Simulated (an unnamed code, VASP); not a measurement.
## Ge (Germanium) in two plane-wave programs

One calculation is typed for both programs; each brings its own data sets. How far apart do they land? The cell is taken from a series of runs on this material, whose earlier steps may have relaxed, scaled, displaced or heated it; both programs get it as it stands.

Program: the unnamed code. Level of theory: plane waves, with VASP 6.6.1 beside it; PBEsol. Results are calculated unless marked as measured.

This is not the structure that Ge takes at ambient pressure and room temperature (diamond type); it is a model or a phase of other conditions.

**1. Set-up**

It takes space group I4_1/amd (No. 141, tetragonal). Conventional cell: a = 4.049 Å, b = 4.049 Å, c = 5.505 Å, α = 90.00°, β = 90.00°, γ = 90.00°. Ge has 4 Ge at 2.45 Å nearest.

Coordinates:

```xyz
2
Lattice="0.0000 2.8629 2.7526 2.8629 0.0000 2.7526 2.8629 2.8629 0.0000" Properties=species:S:1:pos:R:3 pbc="T T T"
Ge    2.8627    2.8627    2.7525
Ge    4.2945    4.2945    4.1290
```

**2. VASP: zone-centre phonons, PBEsol**

Second derivatives magnify differences that forces hide, and they need a tight electronic threshold.

Lines of VASP's logs that name or quote its potential files are left out.

Input file INCAR:

```
SYSTEM = Ge
PREC = Accurate
ENCUT = 500
EDIFF = 1E-08
NELM = 120
ISMEAR = 0
SIGMA = 0.015
LREAL = .FALSE.
ALGO = Normal
GGA = PS
NBANDS = 20
LORBIT = 11
LWAVE = .FALSE.
LCHARG = .FALSE.
ISIF = 2
ISYM = 2
IBRION = 8
LASPH = .TRUE.
GGA_COMPAT = .FALSE.
KPAR = 2
```

Input file POSCAR:

```
Ge
1.0
    0.0000000000      2.8628887731      2.7526390321
    2.8628887731      0.0000000000      2.7526390321
    2.8628887731      2.8628887731      0.0000000000
Ge
2
Direct
    0.4999838114      0.4999838114      0.4999567087
    0.7500161886      0.7500161886      0.7500432913
```

Input file KPOINTS:

```
Points of the shifted mesh
1728
Reciprocal
 0.0416666667  0.0416666667  0.0416666667 1
 0.0416666667  0.0416666667  0.1250000000 1
 0.0416666667  0.0416666667  0.2083333333 1
 0.0416666667  0.0416666667  0.2916666667 1
 0.0416666667  0.0416666667  0.3750000000 1
 0.0416666667  0.0416666667  0.4583333333 1
 0.0416666667  0.0416666667  0.5416666667 1
 0.0416666667  0.0416666667  0.6250000000 1
 0.0416666667  0.0416666667  0.7083333333 1
 0.0416666667  0.0416666667  0.7916666667 1
 0.0416666667  0.0416666667  0.8750000000 1
 0.0416666667  0.0416666667  0.9583333333 1
 0.0416666667  0.1250000000  0.0416666667 1
 0.0416666667  0.1250000000  0.1250000000 1
 0.0416666667  0.1250000000  0.2083333333 1
 0.0416666667  0.1250000000  0.2916666667 1
 0.0416666667  0.1250000000  0.3750000000 1
 0.0416666667  0.1250000000  0.4583333333 1
 0.0416666667  0.1250000000  0.5416666667 1
 0.0416666667  0.1250000000  0.6250000000 1
 0.0416666667  0.1250000000  0.7083333333 1
 0.0416666667  0.1250000000  0.7916666667 1
 0.0416666667  0.1250000000  0.8750000000 1
 0.0416666667  0.1250000000  0.9583333333 1
 0.0416666667  0.2083333333  0.0416666667 1
 0.0416666667  0.2083333333  0.1250000000 1
 0.0416666667  0.2083333333  0.2083333333 1
 0.0416666667  0.2083333333  0.2916666667 1
 0.0416666667  0.2083333333  0.3750000000 1
 0.0416666667  0.2083333333  0.4583333333 1
 0.0416666667  0.2083333333  0.5416666667 1
 0.0416666667  0.2083333333  0.6250000000 1
 0.0416666667  0.2083333333  0.7083333333 1
 0.0416666667  0.2083333333  0.7916666667 1
 0.0416666667  0.2083333333  0.8750000000 1
 0.0416666667  0.2083333333  0.9583333333 1
 0.0416666667  0.2916666667  0.0416666667 1
 0.0416666667  0.2916666667  0.1250000000 1
 0.0416666667  0.2916666667  0.2083333333 1
 0.0416666667  0.2916666667  0.2916666667 1
 0.0416666667  0.2916666667  0.3750000000 1
 0.0416666667  0.2916666667  0.4583333333 1
 0.0416666667  0.2916666667  0.5416666667 1
 0.0416666667  0.2916666667  0.6250000000 1
 0.0416666667  0.2916666667  0.7083333333 1
 0.0416666667  0.2916666667  0.7916666667 1
 0.0416666667  0.2916666667  0.8750000000 1
 0.0416666667  0.2916666667  0.9583333333 1
 0.0416666667  0.3750000000  0.0416666667 1
 0.0416666667  0.3750000000  0.1250000000 1
 0.0416666667  0.3750000000  0.2083333333 1
 0.0416666667  0.3750000000  0.2916666667 1
 0.0416666667  0.3750000000  0.3750000000 1
 0.0416666667  0.3750000000  0.4583333333 1
 0.0416666667  0.3750000000  0.5416666667 1
 0.0416666667  0.3750000000  0.6250000000 1
 0.0416666667  0.3750000000  0.7083333333 1
 0.0416666667  0.3750000000  0.7916666667 1
 0.0416666667  0.3750000000  0.8750000000 1
 0.0416666667  0.3750000000  0.9583333333 1
 0.0416666667  0.4583333333  0.0416666667 1
 0.0416666667  0.4583333333  0.1250000000 1
 0.0416666667  0.4583333333  0.2083333333 1
 0.0416666667  0.4583333333  0.2916666667 1
 0.0416666667  0.4583333333  0.3750000000 1
 0.0416666667  0.4583333333  0.4583333333 1
 0.0416666667  0.4583333333  0.5416666667 1
 0.0416666667  0.4583333333  0.6250000000 1
 0.0416666667  0.4583333333  0.7083333333 1
 0.0416666667  0.4583333333  0.7916666667 1
 0.0416666667  0.4583333333  0.8750000000 1
 0.0416666667  0.4583333333  0.9583333333 1
 0.0416666667  0.5416666667  0.0416666667 1
 0.0416666667  0.5416666667  0.1250000000 1
 0.0416666667  0.5416666667  0.2083333333 1
 0.0416666667  0.5416666667  0.2916666667 1
 0.0416666667  0.5416666667  0.3750000000 1
 0.0416666667  0.5416666667  0.4583333333 1
 0.0416666667  0.5416666667  0.5416666667 1
 0.0416666667  0.5416666667  0.6250000000 1
 0.0416666667  0.5416666667  0.7083333333 1
 0.0416666667  0.5416666667  0.7916666667 1
 0.0416666667  0.5416666667  0.8750000000 1
 0.0416666667  0.5416666667  0.9583333333 1
 0.0416666667  0.6250000000  0.0416666667 1
 0.0416666667  0.6250000000  0.1250000000 1
 0.0416666667  0.6250000000  0.2083333333 1
 0.0416666667  0.6250000000  0.2916666667 1
 0.0416666667  0.6250000000  0.3750000000 1
 0.0416666667  0.6250000000  0.4583333333 1
 0.0416666667  0.6250000000  0.5416666667 1
 0.0416666667  0.6250000000  0.6250000000 1
 0.0416666667  0.6250000000  0.7083333333 1
 0.0416666667  0.6250000000  0.7916666667 1
 0.0416666667  0.6250000000  0.8750000000 1
 0.0416666667  0.6250000000  0.9583333333 1
 0.0416666667  0.7083333333  0.0416666667 1
 0.0416666667  0.7083333333  0.1250000000 1
 0.0416666667  0.7083333333  0.2083333333 1
 0.0416666667  0.7083333333  0.2916666667 1
 0.0416666667  0.7083333333  0.3750000000 1
 0.0416666667  0.7083333333  0.4583333333 1
 0.0416666667  0.7083333333  0.5416666667 1
 0.0416666667  0.7083333333  0.6250000000 1
 0.0416666667  0.7083333333  0.7083333333 1
 0.0416666667  0.7083333333  0.7916666667 1
 0.0416666667  0.7083333333  0.8750000000 1
 0.0416666667  0.7083333333  0.9583333333 1
 0.0416666667  0.7916666667  0.0416666667 1
 0.0416666667  0.7916666667  0.1250000000 1
 0.0416666667  0.7916666667  0.2083333333 1
 0.0416666667  0.7916666667  0.2916666667 1
[... 1390 lines left out ...]
 0.8750000000  0.4583333333  0.1250000000 1
 0.8750000000  0.4583333333  0.2083333333 1
 0.8750000000  0.4583333333  0.2916666667 1
 0.8750000000  0.4583333333  0.3750000000 1
 0.8750000000  0.4583333333  0.4583333333 1
 0.8750000000  0.4583333333  0.5416666667 1
 0.8750000000  0.4583333333  0.6250000000 1
 0.8750000000  0.4583333333  0.7083333333 1
 0.8750000000  0.4583333333  0.7916666667 1
 0.8750000000  0.4583333333  0.8750000000 1
 0.8750000000  0.4583333333  0.9583333333 1
 0.8750000000  0.5416666667  0.0416666667 1
 0.8750000000  0.5416666667  0.1250000000 1
 0.8750000000  0.5416666667  0.2083333333 1
 0.8750000000  0.5416666667  0.2916666667 1
 0.8750000000  0.5416666667  0.3750000000 1
 0.8750000000  0.5416666667  0.4583333333 1
 0.8750000000  0.5416666667  0.5416666667 1
 0.8750000000  0.5416666667  0.6250000000 1
 0.8750000000  0.5416666667  0.7083333333 1
 0.8750000000  0.5416666667  0.7916666667 1
 0.8750000000  0.5416666667  0.8750000000 1
 0.8750000000  0.5416666667  0.9583333333 1
 0.8750000000  0.6250000000  0.0416666667 1
 0.8750000000  0.6250000000  0.1250000000 1
 0.8750000000  0.6250000000  0.2083333333 1
 0.8750000000  0.6250000000  0.2916666667 1
 0.8750000000  0.6250000000  0.3750000000 1
 0.8750000000  0.6250000000  0.4583333333 1
 0.8750000000  0.6250000000  0.5416666667 1
 0.8750000000  0.6250000000  0.6250000000 1
 0.8750000000  0.6250000000  0.7083333333 1
 0.8750000000  0.6250000000  0.7916666667 1
 0.8750000000  0.6250000000  0.8750000000 1
 0.8750000000  0.6250000000  0.9583333333 1
 0.8750000000  0.7083333333  0.0416666667 1
 0.8750000000  0.7083333333  0.1250000000 1
 0.8750000000  0.7083333333  0.2083333333 1
 0.8750000000  0.7083333333  0.2916666667 1
 0.8750000000  0.7083333333  0.3750000000 1
 0.8750000000  0.7083333333  0.4583333333 1
 0.8750000000  0.7083333333  0.5416666667 1
 0.8750000000  0.7083333333  0.6250000000 1
 0.8750000000  0.7083333333  0.7083333333 1
 0.8750000000  0.7083333333  0.7916666667 1
 0.8750000000  0.7083333333  0.8750000000 1
 0.8750000000  0.7083333333  0.9583333333 1
 0.8750000000  0.7916666667  0.0416666667 1
 0.8750000000  0.7916666667  0.1250000000 1
 0.8750000000  0.7916666667  0.2083333333 1
 0.8750000000  0.7916666667  0.2916666667 1
 0.8750000000  0.7916666667  0.3750000000 1
 0.8750000000  0.7916666667  0.4583333333 1
 0.8750000000  0.7916666667  0.5416666667 1
 0.8750000000  0.7916666667  0.6250000000 1
 0.8750000000  0.7916666667  0.7083333333 1
 0.8750000000  0.7916666667  0.7916666667 1
 0.8750000000  0.7916666667  0.8750000000 1
 0.8750000000  0.7916666667  0.9583333333 1
 0.8750000000  0.8750000000  0.0416666667 1
 0.8750000000  0.8750000000  0.1250000000 1
 0.8750000000  0.8750000000  0.2083333333 1
 0.8750000000  0.8750000000  0.2916666667 1
 0.8750000000  0.8750000000  0.3750000000 1
 0.8750000000  0.8750000000  0.4583333333 1
 0.8750000000  0.8750000000  0.5416666667 1
 0.8750000000  0.8750000000  0.6250000000 1
 0.8750000000  0.8750000000  0.7083333333 1
 0.8750000000  0.8750000000  0.7916666667 1
 0.8750000000  0.8750000000  0.8750000000 1
 0.8750000000  0.8750000000  0.9583333333 1
 0.8750000000  0.9583333333  0.0416666667 1
 0.8750000000  0.9583333333  0.1250000000 1
 0.8750000000  0.9583333333  0.2083333333 1
 0.8750000000  0.9583333333  0.2916666667 1
 0.8750000000  0.9583333333  0.3750000000 1
 0.8750000000  0.9583333333  0.4583333333 1
 0.8750000000  0.9583333333  0.5416666667 1
 0.8750000000  0.9583333333  0.6250000000 1
 0.8750000000  0.9583333333  0.7083333333 1
 0.8750000000  0.9583333333  0.7916666667 1
 0.8750000000  0.9583333333  0.8750000000 1
 0.8750000000  0.9583333333  0.9583333333 1
 0.9583333333  0.0416666667  0.0416666667 1
 0.9583333333  0.0416666667  0.1250000000 1
 0.9583333333  0.0416666667  0.2083333333 1
 0.9583333333  0.0416666667  0.2916666667 1
 0.9583333333  0.0416666667  0.3750000000 1
 0.9583333333  0.0416666667  0.4583333333 1
 0.9583333333  0.0416666667  0.5416666667 1
 0.9583333333  0.0416666667  0.6250000000 1
 0.9583333333  0.0416666667  0.7083333333 1
 0.9583333333  0.0416666667  0.7916666667 1
 0.9583333333  0.0416666667  0.8750000000 1
 0.9583333333  0.0416666667  0.9583333333 1
 0.9583333333  0.1250000000  0.0416666667 1
 0.9583333333  0.1250000000  0.1250000000 1
 0.9583333333  0.1250000000  0.2083333333 1
 0.9583333333  0.1250000000  0.2916666667 1
 0.9583333333  0.1250000000  0.3750000000 1
 0.9583333333  0.1250000000  0.4583333333 1
 0.9583333333  0.1250000000  0.5416666667 1
 0.9583333333  0.1250000000  0.6250000000 1
 0.9583333333  0.1250000000  0.7083333333 1
 0.9583333333  0.1250000000  0.7916666667 1
 0.9583333333  0.1250000000  0.8750000000 1
 0.9583333333  0.1250000000  0.9583333333 1
 0.9583333333  0.2083333333  0.0416666667 1
 0.9583333333  0.2083333333  0.1250000000 1
 0.9583333333  0.2083333333  0.2083333333 1
 0.9583333333  0.2083333333  0.2916666667 1
 0.9583333333  0.2083333333  0.3750000000 1
 0.9583333333  0.2083333333  0.4583333333 1
 0.9583333333  0.2083333333  0.5416666667 1
 0.9583333333  0.2083333333  0.6250000000 1
 0.9583333333  0.2083333333  0.7083333333 1
 0.9583333333  0.2083333333  0.7916666667 1
 0.9583333333  0.2083333333  0.8750000000 1
 0.9583333333  0.2083333333  0.9583333333 1
 0.9583333333  0.2916666667  0.0416666667 1
 0.9583333333  0.2916666667  0.1250000000 1
 0.9583333333  0.2916666667  0.2083333333 1
 0.9583333333  0.2916666667  0.2916666667 1
 0.9583333333  0.2916666667  0.3750000000 1
 0.9583333333  0.2916666667  0.4583333333 1
 0.9583333333  0.2916666667  0.5416666667 1
 0.9583333333  0.2916666667  0.6250000000 1
 0.9583333333  0.2916666667  0.7083333333 1
 0.9583333333  0.2916666667  0.7916666667 1
 0.9583333333  0.2916666667  0.8750000000 1
 0.9583333333  0.2916666667  0.9583333333 1
 0.9583333333  0.3750000000  0.0416666667 1
 0.9583333333  0.3750000000  0.1250000000 1
 0.9583333333  0.3750000000  0.2083333333 1
 0.9583333333  0.3750000000  0.2916666667 1
 0.9583333333  0.3750000000  0.3750000000 1
 0.9583333333  0.3750000000  0.4583333333 1
 0.9583333333  0.3750000000  0.5416666667 1
 0.9583333333  0.3750000000  0.6250000000 1
 0.9583333333  0.3750000000  0.7083333333 1
 0.9583333333  0.3750000000  0.7916666667 1
 0.9583333333  0.3750000000  0.8750000000 1
 0.9583333333  0.3750000000  0.9583333333 1
 0.9583333333  0.4583333333  0.0416666667 1
 0.9583333333  0.4583333333  0.1250000000 1
 0.9583333333  0.4583333333  0.2083333333 1
 0.9583333333  0.4583333333  0.2916666667 1
 0.9583333333  0.4583333333  0.3750000000 1
 0.9583333333  0.4583333333  0.4583333333 1
 0.9583333333  0.4583333333  0.5416666667 1
 0.9583333333  0.4583333333  0.6250000000 1
 0.9583333333  0.4583333333  0.7083333333 1
 0.9583333333  0.4583333333  0.7916666667 1
 0.9583333333  0.4583333333  0.8750000000 1
 0.9583333333  0.4583333333  0.9583333333 1
 0.9583333333  0.5416666667  0.0416666667 1
 0.9583333333  0.5416666667  0.1250000000 1
 0.9583333333  0.5416666667  0.2083333333 1
 0.9583333333  0.5416666667  0.2916666667 1
 0.9583333333  0.5416666667  0.3750000000 1
 0.9583333333  0.5416666667  0.4583333333 1
 0.9583333333  0.5416666667  0.5416666667 1
 0.9583333333  0.5416666667  0.6250000000 1
 0.9583333333  0.5416666667  0.7083333333 1
 0.9583333333  0.5416666667  0.7916666667 1
 0.9583333333  0.5416666667  0.8750000000 1
 0.9583333333  0.5416666667  0.9583333333 1
 0.9583333333  0.6250000000  0.0416666667 1
 0.9583333333  0.6250000000  0.1250000000 1
 0.9583333333  0.6250000000  0.2083333333 1
 0.9583333333  0.6250000000  0.2916666667 1
 0.9583333333  0.6250000000  0.3750000000 1
 0.9583333333  0.6250000000  0.4583333333 1
 0.9583333333  0.6250000000  0.5416666667 1
 0.9583333333  0.6250000000  0.6250000000 1
 0.9583333333  0.6250000000  0.7083333333 1
 0.9583333333  0.6250000000  0.7916666667 1
 0.9583333333  0.6250000000  0.8750000000 1
 0.9583333333  0.6250000000  0.9583333333 1
 0.9583333333  0.7083333333  0.0416666667 1
 0.9583333333  0.7083333333  0.1250000000 1
 0.9583333333  0.7083333333  0.2083333333 1
 0.9583333333  0.7083333333  0.2916666667 1
 0.9583333333  0.7083333333  0.3750000000 1
 0.9583333333  0.7083333333  0.4583333333 1
 0.9583333333  0.7083333333  0.5416666667 1
 0.9583333333  0.7083333333  0.6250000000 1
 0.9583333333  0.7083333333  0.7083333333 1
 0.9583333333  0.7083333333  0.7916666667 1
 0.9583333333  0.7083333333  0.8750000000 1
 0.9583333333  0.7083333333  0.9583333333 1
 0.9583333333  0.7916666667  0.0416666667 1
 0.9583333333  0.7916666667  0.1250000000 1
 0.9583333333  0.7916666667  0.2083333333 1
 0.9583333333  0.7916666667  0.2916666667 1
 0.9583333333  0.7916666667  0.3750000000 1
 0.9583333333  0.7916666667  0.4583333333 1
 0.9583333333  0.7916666667  0.5416666667 1
 0.9583333333  0.7916666667  0.6250000000 1
 0.9583333333  0.7916666667  0.7083333333 1
 0.9583333333  0.7916666667  0.7916666667 1
 0.9583333333  0.7916666667  0.8750000000 1
 0.9583333333  0.7916666667  0.9583333333 1
 0.9583333333  0.8750000000  0.0416666667 1
 0.9583333333  0.8750000000  0.1250000000 1
 0.9583333333  0.8750000000  0.2083333333 1
 0.9583333333  0.8750000000  0.2916666667 1
 0.9583333333  0.8750000000  0.3750000000 1
 0.9583333333  0.8750000000  0.4583333333 1
 0.9583333333  0.8750000000  0.5416666667 1
 0.9583333333  0.8750000000  0.6250000000 1
 0.9583333333  0.8750000000  0.7083333333 1
 0.9583333333  0.8750000000  0.7916666667 1
 0.9583333333  0.8750000000  0.8750000000 1
 0.9583333333  0.8750000000  0.9583333333 1
 0.9583333333  0.9583333333  0.0416666667 1
 0.9583333333  0.9583333333  0.1250000000 1
 0.9583333333  0.9583333333  0.2083333333 1
 0.9583333333  0.9583333333  0.2916666667 1
 0.9583333333  0.9583333333  0.3750000000 1
 0.9583333333  0.9583333333  0.4583333333 1
 0.9583333333  0.9583333333  0.5416666667 1
 0.9583333333  0.9583333333  0.6250000000 1
 0.9583333333  0.9583333333  0.7083333333 1
 0.9583333333  0.9583333333  0.7916666667 1
 0.9583333333  0.9583333333  0.8750000000 1
 0.9583333333  0.9583333333  0.9583333333 1
```

The projector-augmented-wave data sets are Ge_d (PBE family, release 64).

Started as:

```
$ mpirun -np 2 vasp_std
```

Numbers of over 12 decimals in the logs are rounded to 6 here.

What it wrote:

```text
[banner, memory and clock lines left out]
running    2 mpi-ranks, on    1 nodes
[...]
|                                                                             |
|               ----> ADVICE to this user running VASP <----                  |
|                                                                             |
|     You enforced a specific xc type in the INCAR file but a different       |
|     [... a line on the potential file left out ...]
|     I HOPE YOU KNOW WHAT YOU ARE DOING!                                     |
|                                                                             |

 LDA part: xc-table for (Slater+PW92), standard interpolation
 POSCAR, INCAR and KPOINTS ok, starting setup
[...]
entering main loop
       N       E                     dE             d eps       ncg     rms          rms(c)
DAV:   1     0.181702961308E+03    0.18170E+03   -0.14603E+04 74408   0.373E+03
DAV:   2     0.154877790299E+02   -0.16622E+03   -0.16173E+03 69240   0.584E+02
DAV:   3    -0.921518095153E+01   -0.24703E+02   -0.24527E+02 77948   0.144E+02
DAV:   4    -0.100035150669E+02   -0.78833E+00   -0.78777E+00 77948   0.303E+01
DAV:   5    -0.100165038344E+02   -0.12989E-01   -0.12988E-01 77632   0.424E+00    0.327E+00
DAV:   6    -0.991206881096E+01    0.10444E+00   -0.37376E-02 91300   0.239E+00    0.186E+00
DAV:   7    -0.986224161833E+01    0.49827E-01   -0.61819E-02 72708   0.255E+00    0.156E-01
DAV:   8    -0.986325812799E+01   -0.10165E-02   -0.70100E-03 78592   0.121E+00    0.516E-02
[...]
DAV:  12    -0.986337286997E+01    0.40815E-06   -0.84767E-07 92164   0.184E-02    0.276E-04
DAV:  13    -0.986337284894E+01    0.21034E-07   -0.17629E-08 64272   0.145E-03    0.136E-04
DAV:  14    -0.986337282742E+01    0.21520E-07   -0.51282E-09 45972   0.140E-03    0.278E-05
DAV:  15    -0.986337282815E+01   -0.72941E-09   -0.86800E-10 39784   0.440E-04
   1 F= -.98633728E+01 E0= -.98633728E+01  d E =-.105864E-06
 Linear response reoptimize wavefunctions to high precision
DAV:   1    -0.986337283032E+01   -0.21773E-08   -0.26496E-10 42528   0.240E-04
DAV:   2    -0.986337283033E+01   -0.27285E-11   -0.78495E-11 38360   0.116E-04
 Linear response DOF=           2
 Linear response progress:
  Degree of freedom:   1/  2
       N       E                     dE             d eps       ncg     rms          rms(c)
RMM:   1    -0.186789242046E+00   -0.18679E+00    0.83251E+00 84389   0.448E+01
RMM:   2    -0.193940693088E+00   -0.71515E-02   -0.12959E-02111215   0.109E+00    0.749E-02
RMM:   3    -0.193966439169E+00   -0.25746E-04   -0.95804E-04118888   0.320E-01    0.433E-02
RMM:   4    -0.193866714482E+00    0.99725E-04   -0.61861E-05126603   0.804E-02    0.467E-03
RMM:   5    -0.193868447306E+00   -0.17328E-05   -0.37889E-06121830   0.177E-02    0.247E-03
RMM:   6    -0.193875454377E+00   -0.70071E-05   -0.20130E-07123444   0.496E-03    0.301E-04
RMM:   7    -0.193874334374E+00    0.11200E-05   -0.33647E-08127425   0.155E-03    0.189E-04
RMM:   8    -0.193873045337E+00    0.12890E-05   -0.14034E-09128761   0.557E-04    0.402E-05
RMM:   9    -0.193872975125E+00    0.70212E-07   -0.54675E-09130164   0.227E-04    0.207E-05
RMM:  10    -0.193873133628E+00   -0.15850E-06   -0.13944E-08130306   0.981E-05    0.540E-06
RMM:  11    -0.193873152558E+00   -0.18929E-07   -0.13371E-08130191   0.507E-05    0.295E-06
RMM:  12    -0.193873176110E+00   -0.23552E-07   -0.16553E-08129128   0.305E-05    0.165E-06
RMM:  13    -0.193873189590E+00   -0.13480E-07   -0.11366E-09114671   0.218E-05    0.465E-07
RMM:  14    -0.193873192912E+00   -0.33214E-08   -0.33258E-09 99963   0.176E-05    0.139E-07
 first order change of Fermi-energy   0.21933E+01
 force on displaced ion       1 direction 1 : -11.459  -0.008   0.003
 Linear response progress:
  Degree of freedom:   2/  2
       N       E                     dE             d eps       ncg     rms          rms(c)
RMM:   1    -0.186379657043E+00   -0.18638E+00    0.85623E+00 84107   0.454E+01
RMM:   2    -0.193595207490E+00   -0.72156E-02   -0.13342E-02111999   0.109E+00    0.725E-02
RMM:   3    -0.193606130812E+00   -0.10923E-04   -0.90944E-04118593   0.310E-01    0.420E-02
RMM:   4    -0.193502118554E+00    0.10401E-03   -0.63462E-05126822   0.804E-02    0.484E-03
RMM:   5    -0.193504074872E+00   -0.19563E-05   -0.34992E-06122152   0.174E-02    0.239E-03
RMM:   6    -0.193511156109E+00   -0.70812E-05   -0.23452E-07124705   0.493E-03    0.335E-04
RMM:   7    -0.193510342966E+00    0.81314E-06   -0.30849E-08127257   0.148E-03    0.198E-04
RMM:   8    -0.193509484145E+00    0.85882E-06   -0.41261E-09129886   0.524E-04    0.425E-05
RMM:   9    -0.193509367148E+00    0.11700E-06   -0.20670E-09129252   0.214E-04    0.182E-05
RMM:  10    -0.193509484476E+00   -0.11733E-06   -0.31703E-09130108   0.928E-05    0.546E-06
RMM:  11    -0.193509516389E+00   -0.31913E-07   -0.13362E-08130427   0.480E-05    0.246E-06
RMM:  12    -0.193509535467E+00   -0.19079E-07   -0.13920E-08128135   0.292E-05    0.170E-06
RMM:  13    -0.193509550839E+00   -0.15371E-07   -0.18775E-09117875   0.212E-05    0.390E-07
RMM:  14    -0.193509555170E+00   -0.43311E-08   -0.77574E-10102386   0.173E-05    0.474E-08
 first order change of Fermi-energy   0.38392E-01
 force on displaced ion       1 direction 3 :   0.002   0.002 -11.291
 Linear response finished
```

Hardware: 2 MPI ranks of Intel Xeon Platinum 8259CL at 2.50GHz (Skylake/Cascade Lake), shared host.

(Part 1 of 2 ends here.)

[Lines on the potential files, build, host, timing and source positions are cut from VASP's logs without a mark.]

[Logs are printed without paths, hosts, clocks, repeated set-up lines and the standing remarks that a program may print on its own settings, such as how far it seeks lower states.]

[Hosts, paths, dates, database ids (printed as entryN), source tags and the programs' standing remarks are cut or masked in the printed files.]

[VASP runs that did not converge can be left out without a line of their own.]
